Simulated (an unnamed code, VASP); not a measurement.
# Al2O3 (Corundum): VASP beside the unnamed code

Aim: how closely do two programs agree when they are given the same cell, functional and k mesh? Of the first pair: The structure shown is the start of the unnamed-code relaxation below; VASP solves that cell, so the two are compared at the walk's first step.

Program: the unnamed code. Level of theory: plane waves, with VASP 6.6.1 beside it; LDA. Results are calculated unless marked as measured.

## (1) The starting structure

Symmetry: R-3c, No. 167, trigonal system. The conventional cell has a = 4.750 Å, b = 4.750 Å, c = 12.930 Å, α = 90.00°, β = 90.00°, γ = 120.00°. Nearest to Al lie 6 O at 1.85 to 1.96 Å. O has 4 Al at 1.85 to 1.96 Å nearest. Farther neighbours and most contacts between anions are not listed.

As a file:

```cif
data_structure
_symmetry_space_group_name_H-M 'P 1'
_symmetry_Int_Tables_number 1
_cell_length_a 5.1082
_cell_length_b 5.1082
_cell_length_c 5.1082
_cell_angle_alpha 55.406
_cell_angle_beta 55.406
_cell_angle_gamma 55.406
_cell_volume 84.20
loop_
_atom_site_label
_atom_site_type_symbol
_atom_site_fract_x
_atom_site_fract_y
_atom_site_fract_z
_atom_site_occupancy
Al1 Al 0.35131 0.35131 0.35131 1
Al2 Al 0.14869 0.14869 0.14869 1
Al3 Al 0.64869 0.64869 0.64869 1
Al4 Al 0.85131 0.85131 0.85131 1
O5 O 0.55694 0.94306 0.25000 1
O6 O 0.25000 0.55694 0.94306 1
O7 O 0.94306 0.25000 0.55694 1
O8 O 0.44306 0.05694 0.75000 1
O9 O 0.75000 0.44306 0.05694 1
O10 O 0.05694 0.75000 0.44306 1
```

## (2) the unnamed code: relaxation, LDA

The unnamed code runs on its PAW soft_1 files.

The two programs are compared at the cell with which this relaxation starts, whose forces are those of its first step.

Input file input.yaml:

```yaml
crystal:
  lattice:
    - [2.3747769801, 1.3710781287, 4.3098437642]
    - [-2.3747769801, 1.3710781287, 4.3098437642]
    - [0.0, -2.7421562574, 4.3098437642]
  atoms:
    - { symbol: Al, position: [0.3513128929, 0.3513128929, 0.3513128929] }
    - { symbol: Al, position: [0.1486871071, 0.1486871071, 0.1486871071] }
    - { symbol: Al, position: [0.6486871071, 0.6486871071, 0.6486871071] }
    - { symbol: Al, position: [0.8513128929, 0.8513128929, 0.8513128929] }
    - { symbol: O, position: [0.5569416991, 0.9430583009, 0.25] }
    - { symbol: O, position: [0.25, 0.5569416991, 0.9430583009] }
    - { symbol: O, position: [0.9430583009, 0.25, 0.5569416991] }
    - { symbol: O, position: [0.4430583009, 0.0569416991, 0.75] }
    - { symbol: O, position: [0.75, 0.4430583009, 0.0569416991] }
    - { symbol: O, position: [0.0569416991, 0.75, 0.4430583009] }
kpoints:
  mp_grid: { grid: [4, 4, 4] }
hamiltonian:
  xc: lda
  pseudopotentials: { kind: paw, paw: { folder: soft_1 }, xc_functional: pbe }
scf:
  occupations: { method: fixed }
output:
  forces: true
  stress: true
  eigenvalues: true
basis:
  ecutwfc: 260.0
relax:
  adjacent_minimum: "off"
  f_tol: 0.001
  max_steps: 60
  cell: { stress_tol: 0.01, fix: [volume] }
```

The run is started by

```console
dft run input.yaml --threads 4 --pin off --max-ram 15360MiB --backend cpu --events-out ev --progress --plain --runs-dir out
```

Numbers of over 12 decimals in the logs are rounded to 6 here.

Log:

```text
Warning: basis.ecutwfc = 260 eV is below the records' recommended 420 eV, and the density's cutoff is lower with it unless basis.ecutrho_ratio is high enough to keep the records' density cutoff: compare with a run at a higher cutoff
Engine: dft, x86_64-unknown-linux-gnu
Pseudopotentials: kind: paw
Pseudopotential: Al, paw, valence charge 3, recommended cutoff 420 eV (normal), soft_1/Al.paw
Pseudopotential: O, paw, valence charge 6, recommended cutoff 420 eV (normal), soft_1/O.paw
Functional definition: SPW92
  exchange = slater_x
  correlation = pw_c
Crystal: 10 atoms, lattice volume = 84.197 Å³
Basis set: ecut = 260 eV, 809 PW (Γ)
Bands: 34, of which v1, the nominal top of the filled ones, is band 24 counted from 1 (23 counted from 0)
Symmetry: 12 space group operations
Space group: R-3c (ITA 167), of the structure as read, at distance tolerance 4.4e-5 Å
k-points: 13 of 64
Non-local potential: Al, projectors of the file, l = 0: 2, l = 1: 2, l = 2: 1
Non-local potential: O, projectors of the file, l = 0: 2, l = 1: 2, l = 2: 1
PAW form: soft (Blöchl's): semilocal exchange-correlation on the pseudo side does not see the compensation charge
PAW frozen core: Al, regenerated for the run's functional, and the local potential with it (the file was generated under x = pbe(κ = 0.804, μ = 0.219515), c = pbe(β = 0.066725))
PAW frozen core: O, regenerated for the run's functional, and the local potential with it (the file was generated under x = pbe(κ = 0.804, μ = 0.219515), c = pbe(β = 0.066725))
PAW one-centre angular grid: Al, 110 points (default); XC on 64 Gauss nodes
PAW one-centre angular grid: O, 110 points (default); XC on 64 Gauss nodes
Initial density: superposition of atomic densities (chi_scale 0.1, normalization cell, long waves kept (reshape's long-wave potential 0.00 eV rms))
Initial wavefunctions: pseudopotential atomic-orbital guess
Functional: x = slater, c = lda
SCF iter   1: F=—  HF=-5395.952714 eV  |F-HF|=—  |Δ(HF+E_count)|=         —  Δρ=1.02e-1  dr2=8.52e0  ethr=3.10e-3  ⟨swp⟩=4.9  Hψ=1669  notcnv=0  defer=91
preconditioner: auto → Resta (q_TF=auto, 2.484 Å⁻¹)  ε∞=3.3  [insulator: Δε(μ)=7.180 eV  Ē_g=18.392 eV  n_scr=20 (ndim 8)  ℏωp=28.0 eV  f_vac=0.000  ε∞_Penn≈3.3]
SCF iter   2: F=—  HF=-5393.394145 eV  |F-HF|=—  |Δ(HF+E_count)|=    2.56e0  Δρ=4.66e-2  dr2=8.90e-1  ethr=3.10e-3  ⟨swp⟩=2.0  Hψ=914  notcnv=0  defer=67
SCF iter   3: F=—  HF=-5393.047569 eV  |F-HF|=—  |Δ(HF+E_count)|=   3.47e-1  Δρ=1.82e-2  dr2=1.63e-1  ethr=1.85e-3  ⟨swp⟩=1.3  Hψ=398  notcnv=0  defer=67
SCF iter   4: F=—  HF=-5392.984579 eV  |F-HF|=—  |Δ(HF+E_count)|=   6.30e-2  Δρ=1.51e-3  dr2=9.75e-4  ethr=3.39e-4  ⟨swp⟩=3.0  Hψ=614  notcnv=0  defer=103
SCF iter   5: F=—  HF=-5392.984650 eV  |F-HF|=—  |Δ(HF+E_count)|=   7.07e-5  Δρ=1.52e-4  dr2=2.05e-5  ethr=2.03e-6  ⟨swp⟩=2.7  Hψ=693  notcnv=0  defer=103
[...]
SCF 14 converged in 4 iterations: F = -5392.986793 eV  dr2 = 1.84e-12
relax step  14: F+E_penalty+E_count = -5392.98679324 eV  Δ(F+E_penalty+E_count) = -6.730e-11 eV  max|allowed force component| = 7.201e-5 eV/Å  Δτ_max = 0.0000 Å  P = -3.102 GPa  Ω = 84.197 Å³  fix = [volume]  reactions: volume -3.102 GPa  stress off target by 2.18e-3 GPa on what of the cell is left free  SCF on the basis re-selected at this cell (its energy is not comparable with the rows above)  (4 SCF iters)
basis re-selected at this cell: Δ(F+E_penalty+E_count) = -6.730e-11 eV, ΔP = +0.003 GPa vs the last step (what re-selecting the basis moved, of the pressure what is left beyond the Pulay correction that the steps carried, after the strain that the cell walked since its last selection, with what the two solves' SCF thresholds leave and, on support functions, any second-order correction that the steps lacked; it is no  [...]
SCF converged after 4 iterations
Free energy (F): -5392.986793 eV
Harris-Foulkes:  -5392.986793 eV  (|F-HF|=1.82e-12)
Internal energy: -5392.986793 eV  (E = F + TS)
E sigma→0 (E₀):  -5392.986793 eV
Fermi energy:    7.400633 eV
--- Per-component energies (eV) ---
  E_band       = 52.633168
  E_kinetic    = 1170.320133
  E_local      = -1943.075652  (includes V_loc(G=0)·N_el)
  E_nonlocal   = 333.836225
  E_hartree    = 727.568675
  E_xc         = -593.689163
  E_vxc        = -689.553916  (∫ρ·V_xc dr)
  E_paw        = -2684.041291  (= ΣΔE_a)
  E_vpaw       = -274.060018  (= ΣTr[D̂ρ^β])
  E_aug_tail   = 0.029011  (compensation charges beyond the density's cutoff)
  E_ewald      = -2404.739127
  E_core_change = 0.804395  (= ΣΔE_core)
  E_smearing   = -0.000000  (= −TS)
  E_closure    = -0.000000  (closes the sum)
  Σ components = -5392.986793   (vs F -5392.986793, Δ=0.00e0)
--- Forces (eV/Å), atoms counted from 1 ---
  atom   1  Al    -0.00000000    -0.00000000    -0.00007201
  atom   2  Al    -0.00000000    -0.00000000     0.00007201
  atom   3  Al     0.00000000     0.00000000     0.00007201
  atom   4  Al     0.00000000     0.00000000    -0.00007201
  atom   5  O     -0.00000483     0.00000000     0.00000000
  atom   6  O      0.00000241    -0.00000418    -0.00000000
  atom   7  O      0.00000241     0.00000418     0.00000000
  atom   8  O      0.00000483    -0.00000000    -0.00000000
  atom   9  O     -0.00000241     0.00000418     0.00000000
  atom  10  O     -0.00000241    -0.00000418    -0.00000000
  max |Σ_I F_I| component: 1.73e-18 eV/Å
--- Stress (GPa, compression-positive) ---
       -3.100648      -0.000000       0.000000
       -0.000000      -3.100648      -0.000000
        0.000000      -0.000000      -3.103912
  P = ⅓ Tr σ = -3.1017 GPa (-31.017 kbar)
--- Band table (eV; the first three rows and the last of 13) ---
  k-point 0: bands = [... 20 lower, 6.9467, 7.3901, 7.4006, 7.4006, 13.6298, 16.4765, 18.1918, 18.9361, ... 6 higher]
  k-point 1: bands = [... 20 lower, 6.6616, 6.9971, 7.3063, 7.3333, 14.8934, 17.4645, 17.4903, 18.1334, ... 6 higher]
  k-point 2: bands = [... 20 lower, 6.5327, 6.5327, 7.1716, 7.1716, 16.8408, 16.8408, 17.0603, 17.0603, ... 6 higher]
  k-point 12: bands = [... 20 lower, 7.0751, 7.0751, 7.0751, 7.0751, 16.0718, 16.0718, 18.4826, 18.4826, ... 6 higher]
--- Relaxed structure (9 steps of the walk, 9 accepted, 5 SCFs on fresh bases) ---
  F+E_penalty+E_count = -5392.98679324 eV   max|allowed force component| = 7.201e-5 eV/Å   (the final SCF, on the basis selected at the relaxed cell)
  cell:  # Å, volume = 84.1972 Å³
    - [2.373810, 1.370520, 4.313354]
    - [-2.373810, 1.370520, 4.313354]
    - [0, -2.741040, 4.313354]
  atoms:
    - { symbol: Al, position: [0.351280, 0.351280, 0.351280] }
    - { symbol: Al, position: [0.148720, 0.148720, 0.148720] }
    - { symbol: Al, position: [0.648720, 0.648720, 0.648720] }
    - { symbol: Al, position: [0.851280, 0.851280, 0.851280] }
    - { symbol: O, position: [0.556639, 0.943361, 0.250000] }
    - { symbol: O, position: [0.250000, 0.556639, 0.943361] }
    - { symbol: O, position: [0.943361, 0.250000, 0.556639] }
    - { symbol: O, position: [0.443361, 0.056639, 0.75] }
    - { symbol: O, position: [0.75, 0.443361, 0.056639] }
    - { symbol: O, position: [0.056639, 0.750000, 0.443361] }
```

Wall time 5.1 s (4 threads of Intel Xeon Platinum 8375C at 2.90GHz (Ice Lake), shared host); peak memory 0.39 GiB.

## (3) VASP: single point, LDA, start cell, pair 1

The same cell, functional (in two slightly different forms) and mesh now go to VASP, with its own data sets.

Lines of VASP's logs that name or quote its potential files are left out.

Input file INCAR:

```
SYSTEM = Al2O3
PREC = Accurate
ENCUT = 520
EDIFF = 1E-06
NELM = 120
ISMEAR = 0
SIGMA = 0.01
LREAL = .FALSE.
ALGO = Normal
GGA = CA
NBANDS = 34
LORBIT = 11
LWAVE = .FALSE.
LCHARG = .FALSE.
ISIF = 2
LASPH = .TRUE.
GGA_COMPAT = .FALSE.
EFERMI = MIDGAP
KPAR = 2
```

Input file POSCAR:

```
Al2O3
1.0
    2.3747770000      1.3710780000      4.3098440000
   -2.3747770000      1.3710780000      4.3098440000
    0.0000000000     -2.7421560000      4.3098440000
Al O
4 6
Direct
    0.3513128704      0.3513128704      0.3513128704
    0.1486871296      0.1486871296      0.1486871296
    0.6486870522      0.6486870522      0.6486870522
    0.8513128704      0.8513128704      0.8513128704
    0.5569416623      0.9430583377      0.2500000000
    0.2500000144      0.5569416767      0.9430583089
    0.9430583233      0.2499999856      0.5569416911
    0.4430583377      0.0569416623      0.7500000000
    0.7499999856      0.4430583233      0.0569416911
    0.0569416767      0.7500000144      0.4430583089
```

Input file KPOINTS:

```
Automatic mesh
0
Gamma
4 4 4
0 0 0
```

PAW data sets: Al and O (LDA family, release 64).

The run is started by

```console
mpirun -np 2 vasp_std
```

Log:

```text
[banner, memory and clock lines left out]
running    2 mpi-ranks, on    1 nodes
 distrk:  each k-point on    1 cores,    2 groups
 distr:  one band on    1 cores,    1 groups

 POSCAR found type information on POSCAR AlO
 POSCAR found :  2 types and      10 ions
 LDA part: xc-table for (Slater(with rela. corr.)+CA(PZ))
 , standard interpolation
 POSCAR, INCAR and KPOINTS ok, starting setup
 FFT: planning ... GRIDC
 FFT: planning ... GRID_SOFT
 FFT: planning ... GRID
 WAVECAR not read
 entering main loop
       N       E                     dE             d eps       ncg     rms          rms(c)
DAV:   1     0.217491839401E+03    0.21749E+03   -0.25600E+04   884   0.135E+03
DAV:   2    -0.798699468658E+02   -0.29736E+03   -0.28992E+03  1134   0.294E+02
DAV:   3    -0.914115226649E+02   -0.11542E+02   -0.11510E+02  1128   0.591E+01
DAV:   4    -0.914936988933E+02   -0.82176E-01   -0.82123E-01  1096   0.578E+00
DAV:   5    -0.914945219609E+02   -0.82307E-03   -0.82292E-03  1102   0.573E-01    0.176E+01
DAV:   6    -0.832885005749E+02    0.82060E+01   -0.30194E+01  1068   0.291E+01    0.629E+00
DAV:   7    -0.831821730059E+02    0.10633E+00   -0.84075E-01  1080   0.459E+00    0.319E+00
DAV:   8    -0.831026930882E+02    0.79480E-01   -0.76054E-02  1086   0.207E+00    0.732E-01
DAV:   9    -0.830959062980E+02    0.67868E-02   -0.13181E-02  1128   0.604E-01    0.269E-01
DAV:  10    -0.830959698259E+02   -0.63528E-04   -0.45997E-04  1046   0.135E-01    0.640E-02
DAV:  11    -0.830959508104E+02    0.19015E-04   -0.13213E-04  1096   0.674E-02    0.259E-02
DAV:  12    -0.830959509591E+02   -0.14866E-06   -0.42192E-06  1080   0.138E-02
   1 F= -.83095951E+02 E0= -.83095951E+02  d E =0.000000E+00
```

From OUTCAR (step 3):

```text
ion  position               nearest neighbor table
   1  0.351  0.351  0.351-   9 1.85   8 1.85  10 1.85   7 1.96   6 1.96   5 1.96   2 2.62   3 2.78
                             3 2.78   3 2.78   2 3.22   2 3.22   2 3.22
   2  0.149  0.149  0.149-  10 1.85   8 1.85   9 1.85   6 1.96   7 1.96   5 1.96   1 2.62   4 2.78
                             4 2.78   4 2.78   1 3.22   1 3.22   1 3.22
   3  0.649  0.649  0.649-   6 1.85   5 1.85   7 1.85   9 1.96  10 1.96   8 1.96   4 2.62   1 2.78
                             1 2.78   1 2.78   4 3.22   4 3.22   4 3.22
   4  0.851  0.851  0.851-   7 1.85   5 1.85   6 1.85   9 1.96  10 1.96   8 1.96   3 2.62   2 2.78
                             2 2.78   2 2.78   3 3.22   3 3.22   3 3.22
   5  0.557  0.943  0.250-   3 1.85   4 1.85   1 1.96   2 1.96
   6  0.250  0.557  0.943-   3 1.85   4 1.85   2 1.96   1 1.96
   7  0.943  0.250  0.557-   3 1.85   4 1.85   1 1.96   2 1.96
   8  0.443  0.057  0.750-   1 1.85   2 1.85   4 1.96   3 1.96
   9  0.750  0.443  0.057-   1 1.85   2 1.85   4 1.96   3 1.96
  10  0.057  0.750  0.443-   2 1.85   1 1.85   4 1.96   3 1.96

  LATTYP: Found a trigonal (rhomboedric) cell.
 ALAT       =     5.1082458815
 COS(alpha) =     0.5677529114

 Subroutine GETGRP returns: Found 12 space group operations
 (whereof  6 operations were pure point group operations)

The static configuration has the point symmetry S_6 .
 The point group associated with its full space group is D_3d.

 Found     13 irreducible k-points:

   k-points           NKPTS =     13   k-points in BZ     NKDIM =     13   number of bands    NBANDS=     34

   dimension x,y,z NGX =    40 NGY =   40 NGZ =   40
   dimension x,y,z NGXF=    80 NGYF=   80 NGZF=   80

   ENCUT  =  520.0 eV  38.22 Ry    6.18 a.u.   9.50  9.50  9.50*2*pi/ulx,y,z

   NELECT =      48.0000    total number of electrons

 k-points in reciprocal lattice and weights: Automatic mesh
   0.00000000  0.00000000  0.00000000       0.016
   0.25000000  0.00000000 -0.00000000       0.094
   0.50000000  0.00000000 -0.00000000       0.047
   0.25000000  0.25000000 -0.00000000       0.094
   0.50000000  0.25000000 -0.00000000       0.188
  -0.25000000  0.25000000  0.00000000       0.094
   0.50000000  0.50000000 -0.00000000       0.047
   0.25000000  0.25000000  0.25000000       0.031
   0.50000000  0.25000000  0.25000000       0.094
  -0.25000000  0.25000000  0.25000000       0.094
   0.50000000  0.50000000  0.25000000       0.094
  -0.25000000  0.50000000  0.25000000       0.094
   0.50000000  0.50000000  0.50000000       0.016

 average (electrostatic) potential at core
       1 -69.5694       2 -69.5694       3 -69.5694       4 -69.5694       5 -68.1279
       6 -68.1279       7 -68.1279       8 -68.1279       9 -68.1279      10 -68.1279

 E-fermi :   9.0942

 k-point     1 :       0.0000    0.0000    0.0000
  band No.  band energies     occupation
    ...
     20       5.4307      2.00000
     21       5.4307      2.00000
     22       5.8817      2.00000
     23       5.8817      2.00000
     24       5.9516      2.00000
     25      12.2369      0.00000
     26      14.9298      0.00000
     27      16.6025      0.00000
     28      17.3661      0.00000
     29      17.3661      0.00000
    ...

 k-point     2 :       0.2500    0.0000   -0.0000
  band No.  band energies     occupation
    ...
     20       4.5736      2.00000
     21       5.1563      2.00000
     22       5.4867      2.00000
     23       5.7722      2.00000
     24       5.8288      2.00000
     25      13.4668      0.00000
     26      15.9054      0.00000
     27      15.9394      0.00000
     28      16.5819      0.00000
     29      16.8318      0.00000
    ...

 k-point     3 :       0.5000    0.0000   -0.0000
  band No.  band energies     occupation
    ...
     20       4.5766      2.00000
     21       5.0108      2.00000
     22       5.0109      2.00000
     23       5.6567      2.00000
     24       5.6567      2.00000
     25      15.3465      0.00000
     26      15.3465      0.00000
     27      15.5325      0.00000
     28      15.5325      0.00000
     29      17.5309      0.00000
    ...

  Total       -1.4555214     -1.4555211     -0.6575912      0.0000000      0.0000000      0.0000000
  in kB      -27.6969130    -27.6969073    -12.5132108      0.0000000      0.0000000      0.0000000
  external PRESSURE =     -22.6356771 kB  Pullay stress =       0.0000000 kB

  energy-cutoff  :      520.00
  volume of cell :       84.20
      direct lattice vectors                 reciprocal lattice vectors
     2.374777000  1.371078000  4.309844000     0.210546085  0.121558851  0.077342320
    -2.374777000  1.371078000  4.309844000    -0.210546085  0.121558851  0.077342320
     0.000000000 -2.742156000  4.309844000     0.000000000 -0.243117703  0.077342320

 POSITION                                       TOTAL-FORCE (eV/Angst)
 -----------------------------------------------------------------------------------
      0.00000      0.00000      4.54231        -0.000000     -0.000000      0.150487
      0.00000      0.00000      1.92246        -0.000000     -0.000000     -0.150487
      0.00000      0.00000      8.38722        -0.000000     -0.000000     -0.150487
      0.00000      0.00000     11.00708        -0.000000     -0.000000      0.150487
     -0.91694      1.37108      7.54223        -0.119372     -0.000000     -0.000000
     -0.72892     -1.47963      7.54223         0.059686     -0.103379     -0.000000
      1.64586      0.10856      7.54223         0.059686      0.103379     -0.000000
      0.91694     -1.37108      5.38730         0.119372     -0.000000     -0.000000
      0.72892      1.47963      5.38730        -0.059686      0.103379     -0.000000
     -1.64586     -0.10856      5.38731        -0.059686     -0.103379     -0.000000
 -----------------------------------------------------------------------------------
    total drift:                                0.000181     -0.000000     -0.001779

  FREE ENERGIE OF THE ION-ELECTRON SYSTEM (eV)
  ---------------------------------------------------
  free  energy   TOTEN  =       -83.0959509591 eV

  energy  without entropy=      -83.0959509591  energy(sigma->0) =      -83.09595096

 total charge
# of ion       s       p       d       tot
------------------------------------------
    1        0.320   0.420   0.000   0.739
    2        0.320   0.420   0.000   0.739
    3        0.320   0.420   0.000   0.739
    4        0.320   0.420   0.000   0.739
    5        1.536   3.630   0.000   5.166
    6        1.536   3.630   0.000   5.166
    7        1.536   3.630   0.000   5.166
    8        1.536   3.630   0.000   5.166
    9        1.536   3.630   0.000   5.166
   10        1.536   3.630   0.000   5.166
--------------------------------------------------
tot         10.494  23.461   0.000  33.955

[... 3 further parts left out ...]
```

The run ends at a pressure of -2.26 GPa, with forces up to 0.15 eV/Å.

## (4) Comparison

Known differences besides the potentials themselves: the two LDA forms differ slightly; fixed occupations in the unnamed code, narrow Gaussian smearing in VASP; the cutoff is 260 eV in the unnamed code and 520 eV in VASP; VASP's log shows a relativistic correction to its local exchange, the unnamed code's none; the unnamed code's log warns that its cutoff lies below the recommended one. Total energies have different zeros and are not compared.

Forces (eV/Å; atoms numbered as in POSCAR):

```csv
atom,"unnamed code x, y, z","VASP x, y, z"
Al1,"0.000, 0.000, -0.006","0.000, 0.000, 0.150"
Al2,"0.000, 0.000, 0.006","0.000, 0.000, -0.150"
Al3,"0.000, 0.000, 0.006","0.000, 0.000, -0.150"
Al4,"0.000, 0.000, -0.006","0.000, 0.000, 0.150"
O5,"-0.042, 0.000, 0.000","-0.119, 0.000, 0.000"
O6,"0.021, -0.036, 0.000","0.060, -0.103, 0.000"
O7,"0.021, 0.036, 0.000","0.060, 0.103, 0.000"
O8,"0.042, 0.000, 0.000","0.119, 0.000, 0.000"
O9,"-0.021, 0.036, 0.000","-0.060, 0.103, 0.000"
O10,"-0.021, -0.036, 0.000","-0.060, -0.103, 0.000"
```

The forces differ by 67 meV/Å r.m.s., where the r.m.s. force is 0.019 eV/Å in the unnamed code and 0.077 eV/Å in VASP: the atoms lie near their places of rest in the unnamed code, so a percentage would say little (all taken over all components).

## (5) the unnamed code: relaxation, LDA

This run makes the geometry at which the two programs are then compared.

The structure compared here is the end of the unnamed-code relaxation.

This is the run of step 2 again, met here at its other cell.

[end of part 1 of 2]

[Lines on the potential files, build, host, timing and source positions are cut from VASP's logs without a mark.]

[Logs are printed without paths, hosts, clocks, repeated set-up lines and the standing remarks that a program may print on its own settings, such as how far it seeks lower states.]

[Hosts, paths, dates, database ids (printed as entryN), source tags and the programs' standing remarks are cut or masked in the printed files.]

[VASP runs that did not converge can be left out without a line of their own.]
